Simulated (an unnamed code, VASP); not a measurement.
## Cross-check of HfS2 between VASP and the unnamed code

Aim: how closely do two programs agree when they are given the same cell, functional and k mesh? The cell is taken from a series of runs on this material, whose earlier steps may have relaxed, scaled, displaced or heated it; both programs get it as it stands.

Method: plane waves, with VASP 6.6.1 beside it; PBE with D3(BJ), in the unnamed code.

### 1. Starting point

The structure is trigonal, space group P-3m1 (No. 164). Conventional cell: a = 3.642 Å, b = 3.642 Å, c = 5.746 Å, α = 90.00°, β = 90.00°, γ = 120.00°. Nearest to S lie 3 Hf at 2.55 Å. Nearest to Hf lie 6 S at 2.55 Å. Farther neighbours and most contacts between anions are not listed.

### 2. The unnamed code: zone-centre phonons, PBE with D3(BJ)

The unnamed code runs on its PAW soft_1 files.

Second derivatives magnify differences that forces hide, and they need a tight electronic threshold.

input.yaml

```yaml
crystal:
  lattice:
    - [3.6417336119, 0.0, 0.0]
    - [-1.8208668059, 3.1538338217, 0.0]
    - [0.0, 0.0, 5.7459930788]
  atoms:
    - { symbol: S, position: [0.6666666667, 0.3333333333, 0.7493635993] }
    - { symbol: S, position: [0.3333333333, 0.6666666667, 0.2506364007] }
    - { symbol: Hf, position: [0.0, 0.0, 0.0] }
kpoints:
  mp_grid: { grid: [12, 12, 8] }
hamiltonian:
  xc: pbe
  dispersion: d3bj
  pseudopotentials: { kind: paw, paw: { folder: soft_1 } }
scf:
  occupations: { method: fixed }
output:
  eigenvalues: true
phonons:
  method: dfpt
  dielectric: true
  rigid_motions: translations
```

Run with:

```
$ dft run input.yaml --threads 4 --pin off --max-ram 10240MiB --backend cpu --events-out ev --progress --plain --runs-dir out
```

Numbers of over 12 decimals in the logs are rounded to 6 here.

Output:

```text
Engine: dft, aarch64-unknown-linux-gnu
Pseudopotentials: kind: paw
Pseudopotential: S, paw, valence charge 6, recommended cutoff 420 eV (normal), soft_1/S.paw
Pseudopotential: Hf, paw, valence charge 26, recommended cutoff 420 eV (normal), soft_1/Hf.paw
Functional definition: PBE
  parameter kappa = 0.804
  parameter beta = 0.066725
  exchange = pbe_x(kappa = kappa, mu = beta*pi^2/3)
  correlation = pbe_c(beta = beta)
Crystal: 3 atoms, lattice volume = 65.995 Å³
Basis set: ecut = 420 eV, 1291 PW (Γ), exchange–correlation on 50×50×80 points (8 copies of the dense FFT grid, shifted against one another)
Bands: 23, of which v1, the nominal top of the filled ones, is band 19 counted from 1 (18 counted from 0)
Symmetry: 12 space group operations
k-points: 320 of 1152 (irreducible under 2 space group operations, time reversal used)
Non-local potential: S, projectors of the file, l = 0: 2, l = 1: 2, l = 2: 1
Non-local potential: Hf, projectors of the file, l = 0: 3, l = 1: 2, l = 2: 2, l = 3: 3
PAW form: soft (Blöchl's): semilocal exchange-correlation on the pseudo side does not see the compensation charge
PAW one-centre angular grid: S, 110 points (default); XC on 64 Gauss nodes
PAW one-centre angular grid: Hf, 590 points (default); XC on 64 Gauss nodes
Initial density: superposition of atomic densities (chi_scale 0.1, normalization cell, long waves kept (reshape's long-wave potential 0.06 eV rms))
Initial wavefunctions: pseudopotential atomic-orbital guess
Functional: x = pbe(κ = 0.804, μ = 0.219515), c = pbe(β = 0.066725)
SCF iter   1: F=—  HF=-17533.438083 eV  |F-HF|=—  |Δ(HF+E_count)|=         —  Δρ=5.94e-2  dr2=6.54e0  ethr=3.10e-3  ⟨swp⟩=4.8  Hψ=28934  notcnv=0  defer=580
preconditioner: auto → Resta (q_TF=auto, 2.488 Å⁻¹)  ε∞=5.1  [insulator: Δε(μ)=0.384 eV  Ē_g=12.357 eV  n_scr=22 (ndim 8)  ℏωp=25.0 eV  f_vac=0.016  ε∞_Penn≈5.1]
SCF iter   2: F=—  HF=-17532.182290 eV  |F-HF|=—  |Δ(HF+E_count)|=    1.26e0  Δρ=2.41e-2  dr2=6.19e-1  ethr=3.10e-3  ⟨swp⟩=3.0  Hψ=15963  notcnv=0  defer=558
SCF iter   3: F=—  HF=-17532.021172 eV  |F-HF|=—  |Δ(HF+E_count)|=   1.61e-1  Δρ=1.17e-2  dr2=1.26e-1  ethr=1.63e-3  ⟨swp⟩=2.0  Hψ=12816  notcnv=0  defer=614
SCF iter   4: F=—  HF=-17531.997211 eV  |F-HF|=—  |Δ(HF+E_count)|=   2.40e-2  Δρ=5.61e-3  dr2=2.05e-2  ethr=3.31e-4  ⟨swp⟩=2.1  Hψ=14120  notcnv=0  defer=618
SCF iter   5: F=—  HF=-17531.998957 eV  |F-HF|=—  |Δ(HF+E_count)|=   1.75e-3  Δρ=1.86e-3  dr2=2.44e-3  ethr=5.39e-5  ⟨swp⟩=2.0  Hψ=12708  notcnv=0  defer=635
SCF iter   6: F=—  HF=-17532.000337 eV  |F-HF|=—  |Δ(HF+E_count)|=   1.38e-3  Δρ=4.34e-4  dr2=1.55e-4  ethr=6.42e-6  ⟨swp⟩=2.0  Hψ=12805  notcnv=0  defer=635
SCF iter   7: F=—  HF=-17532.000609 eV  |F-HF|=—  |Δ(HF+E_count)|=   2.73e-4  Δρ=1.20e-4  dr2=1.79e-5  ethr=4.07e-7  ⟨swp⟩=2.0  Hψ=13584  notcnv=0  defer=489
SCF iter   8: F=—  HF=-17532.000646 eV  |F-HF|=—  |Δ(HF+E_count)|=   3.69e-5  Δρ=2.99e-5  dr2=6.45e-7  ethr=4.71e-8  ⟨swp⟩=2.0  Hψ=12186  notcnv=0  defer=306
SCF iter   9: F=—  HF=-17532.000645 eV  |F-HF|=—  |Δ(HF+E_count)|=   9.47e-7  Δρ=8.80e-6  dr2=7.25e-8  ethr=1.70e-9  ⟨swp⟩=2.1  Hψ=13490  notcnv=0  defer=126
SCF iter  10: F=—  HF=-17532.000645 eV  |F-HF|=—  |Δ(HF+E_count)|=   1.68e-7  Δρ=2.71e-6  dr2=8.67e-9  ethr=1.91e-10  ⟨swp⟩=2.0  Hψ=12182  notcnv=0  defer=128
SCF iter  11: F=—  HF=-17532.000645 eV  |F-HF|=—  |Δ(HF+E_count)|=   6.63e-9  Δρ=1.24e-6  dr2=2.08e-9  ethr=2.28e-11  ⟨swp⟩=2.0  Hψ=12160  notcnv=0  defer=128
SCF iter  12: F=-17532.000645 eV  HF=-17532.000645 eV  |F-HF|=0.00e0  |Δ(HF+E_count)|=  2.69e-10  Δρ=3.05e-7  dr2=9.11e-11  ethr=1.00e-12  ⟨swp⟩=10.3  Hψ=55494  notcnv=0
SCF 1 converged in 12 iterations: F = -17532.000645 eV  dr2 = 9.11e-11
  greatest PAW one-centre occupation: 0.999 electrons in one spin orbital (limit 2), on the Hf atom at site 2 (counted from 0), in its partial waves of l = 0
DFPT response loops at Γ: preconditioner auto → Resta (q_TF=auto, 2.488 Å⁻¹)  ε∞=8.1 (no band partly filled); β = 1.00, the filter's whole step (`scf.mixing.beta` (0.50) is not read by the response loops at its default; to damp them type it under 1.00, their step now; it binds the ground state too); Broyden in place of MSR1
── the response to a field inside a basis, on 12×12×8 k-points: an SCF that follows is theirs, and a resumed run solves both again ──
Bands: 20, of which v1, the nominal top of the filled ones, is band 19 counted from 1 (18 counted from 0)
k-points: 312 of 1152 (irreducible under 4 space group operations)
Initial density: handed on by an earlier stage of this run
Initial wavefunctions: pseudopotential atomic-orbital guess (no wavefunctions were taken with the density)
Eigensolver: Dense (312 Hₖ)
SCF iter   1: F=—  HF=-17531.996225 eV  |F-HF|=—  |Δ(HF+E_count)|=         —  Δρ=9.98e-5  dr2=1.05e-6  ethr=1.00e-1
preconditioner: auto → Resta (q_TF=auto, 2.488 Å⁻¹)  ε∞=7.2  [insulator: Δε(μ)=0.992 eV  Ē_g=10.053 eV  n_scr=22 (ndim 8)  ℏωp=25.0 eV  f_vac=0.050  ε∞_Penn≈7.2]
SCF iter   2: F=—  HF=-17531.996225 eV  |F-HF|=—  |Δ(HF+E_count)|=   7.23e-7  Δρ=6.88e-5  dr2=1.53e-6  ethr=2.77e-9
SCF iter   3: F=—  HF=-17531.996225 eV  |F-HF|=—  |Δ(HF+E_count)|=   2.11e-7  Δρ=3.49e-5  dr2=2.16e-7  ethr=2.77e-9
SCF iter   4: F=-17531.996225 eV  HF=-17531.996225 eV  |F-HF|=3.32e-8  |Δ(HF+E_count)|=   2.10e-7  Δρ=1.43e-5  dr2=4.62e-8  ethr=5.68e-10
SCF 1 converged in 4 iterations: F = -17531.996225 eV  dr2 = 4.62e-8
DFPT response loops at Γ: preconditioner auto → Resta (q_TF=auto, 2.488 Å⁻¹)  ε∞=7.8 (no band partly filled); β = 1.00, the filter's whole step (`scf.mixing.beta` (0.50) is not read by the response loops at its default; to damp them type it under 1.00, their step now; it binds the ground state too); Broyden in place of MSR1
SCF converged after 12 iterations
Free energy (F): -17532.000645 eV
Harris-Foulkes:  -17532.000645 eV  (|F-HF|=0.00e0)
Internal energy: -17532.000645 eV  (E = F + TS)
E sigma→0 (E₀):  -17532.000645 eV
Fermi energy:    8.876432 eV
--- Per-component energies (eV) ---
  E_band       = -222.791398
  E_kinetic    = 616.194034
  E_local      = -9297.477903  (includes V_loc(G=0)·N_el)
  E_nonlocal   = 130.004284
  E_hartree    = 4413.402817
  E_xc         = -443.964315
  E_vxc        = -419.666464  (∫ρ·V_xc dr)
  E_paw        = -8914.720475  (= ΣΔE_a)
  E_vpaw       = -78.651861  (= ΣTr[D̂ρ^β])
  E_aug_tail   = 0.000079  (compensation charges beyond the density's cutoff)
  E_ewald      = -4034.433928
  E_disp       = -1.005240  (pairwise vdW)
  E_smearing   = -0.000000  (= −TS)
  E_closure    = -0.000000  (closes the sum)
  Σ components = -17532.000645   (vs F -17532.000645, Δ=0.00e0)
--- Band table (eV; the first three rows and the last of 320) ---
  k-point 0: bands = [... 15 lower, 5.8817, 8.6134, 8.6134, 8.8764, 10.6610, 10.6610, 11.3078, 14.0035]
  k-point 1: bands = [... 15 lower, 5.8895, 8.5862, 8.5868, 8.5868, 10.6527, 10.6527, 11.3768, 14.0759]
  k-point 2: bands = [... 15 lower, 5.9087, 7.9234, 8.5236, 8.5236, 10.6323, 10.6323, 11.4733, 14.2597]
  k-point 319: bands = [... 15 lower, 5.9721, 6.3435, 6.8765, 7.3942, 11.2210, 11.4630, 12.7031, 14.1126]
--- Phonons (Γ-DFPT): 4 representative perturbations + reference, on 320 of 1152 k-points (Σ response iterations 14) ---
  k mesh reduced under 2 symmetry operations, with k and −k counted as one. Each operation leaves every solved perturbation unchanged. A smaller set is not considered because the run solves the response to a homogeneous field
  ASR residual: 1.075e-4 → 0.000e0 eV/Å²; symmetrization residual: 8.568e-5 eV/Å²
  pairwise dispersion correction: d3bj (s6 = 1.0, s8 = 0.7875, a1 = 0.4289, a2_bohr = 4.4407), with the weights of each atom's references fixed at the reference crystal's, and the forces and stress that the weights' published response gives there kept as a pressure on the atom's counted neighbours (hamiltonian.dispersion)
  ASR residual per site (eV/Å²): 1.07e-4 1.07e-4 1.07e-4
  Γ frequencies (cm⁻¹): 0.00 0.00 0.00 148.87 148.87 256.65 256.65 297.24 325.65
  ε∞ (high-frequency dielectric tensor):
       10.356494    -0.000000     0.000000
       -0.000000    10.356494     0.000000
        0.000000     0.000000     5.576057
  ε⁰ (static dielectric tensor: ions relaxed, cell fixed):
       42.291139    -0.000000     0.000000
       -0.000000    42.291139     0.000000
        0.000000     0.000000     6.265857
  ε⁰ − ε∞ (ionic part):
       31.934645    -0.000000    -0.000000
       -0.000000    31.934645     0.000000
       -0.000000     0.000000     0.689800
  softest optical mode at Γ: 148.87 cm⁻¹; the repairs (sum rule, projections) moved no ω² at Γ by more than (2.73 cm⁻¹)²
  Born effective charges Z* (e; rows j = field, columns β = displacement):
    site 0:
        -3.34589    0.00000    0.00000
         0.00000   -3.34589   -0.00000
        -0.00000   -0.00000   -0.98184
    site 1:
        -3.34589    0.00000   -0.00000
         0.00000   -3.34589   -0.00000
        -0.00000   -0.00000   -0.98184
    site 2:
         6.69179   -0.00000    0.00000
        -0.00000    6.69179    0.00000
         0.00000    0.00000    1.96367
  Z* charge neutrality: 2.151e-3 e pre-enforcement
  solved inside a basis spanned on kpoints, on 12×12×8 k-points, its susceptibility summed on 16×16×8: ε∞ is read to err by 3.8e-2, Z* by 4.2e-2 e (field_mesh: kpoints solves on kpoints); Z* is corrected for what the basis lacks
  optical modes at Γ without the LO–TO term, one row a degenerate level:
      ω (cm⁻¹)  modes    IR ((D/Å)²/amu)
        148.87      2            43.8006
        256.65      2             0.0000
        297.24      1             1.8858
        325.65      1             0.0000
  optical modes at Γ + LO–TO along q̂ = [1.0000, 0.0000, 0.0000]:
      ω (cm⁻¹)  modes    IR ((D/Å)²/amu)
        148.87      1            21.9003
        256.65      2             0.0000
[...]
optical modes at Γ + LO–TO along q̂ = [0.0000, 1.0000, 0.0000]:
      ω (cm⁻¹)  modes    IR ((D/Å)²/amu)
[...]
256.65      2             0.0000
        297.24      1             1.8858
        300.84      1            21.9003
        325.65      1             0.0000
  optical modes at Γ + LO–TO along q̂ = [0.0000, 0.0000, 1.0000]:
      ω (cm⁻¹)  modes    IR ((D/Å)²/amu)
        148.87      2            43.8006
        256.65      2             0.0000
        315.09      1             1.8858
        325.65      1             0.0000
```

It took 2.1 min on 4 threads of Arm Neoverse V2, shared host; peak memory 2 GiB.

(Part 1 of 2 ends here.)

[Lines on the potential files, build, host, timing and source positions are cut from VASP's logs without a mark.]

[Logs are printed without paths, hosts, clocks, repeated set-up lines and the standing remarks that a program may print on its own settings, such as how far it seeks lower states.]

[Hosts, paths, dates, database ids (printed as entryN), source tags and the programs' standing remarks are cut or masked in the printed files.]

[VASP runs that did not converge can be left out without a line of their own.]
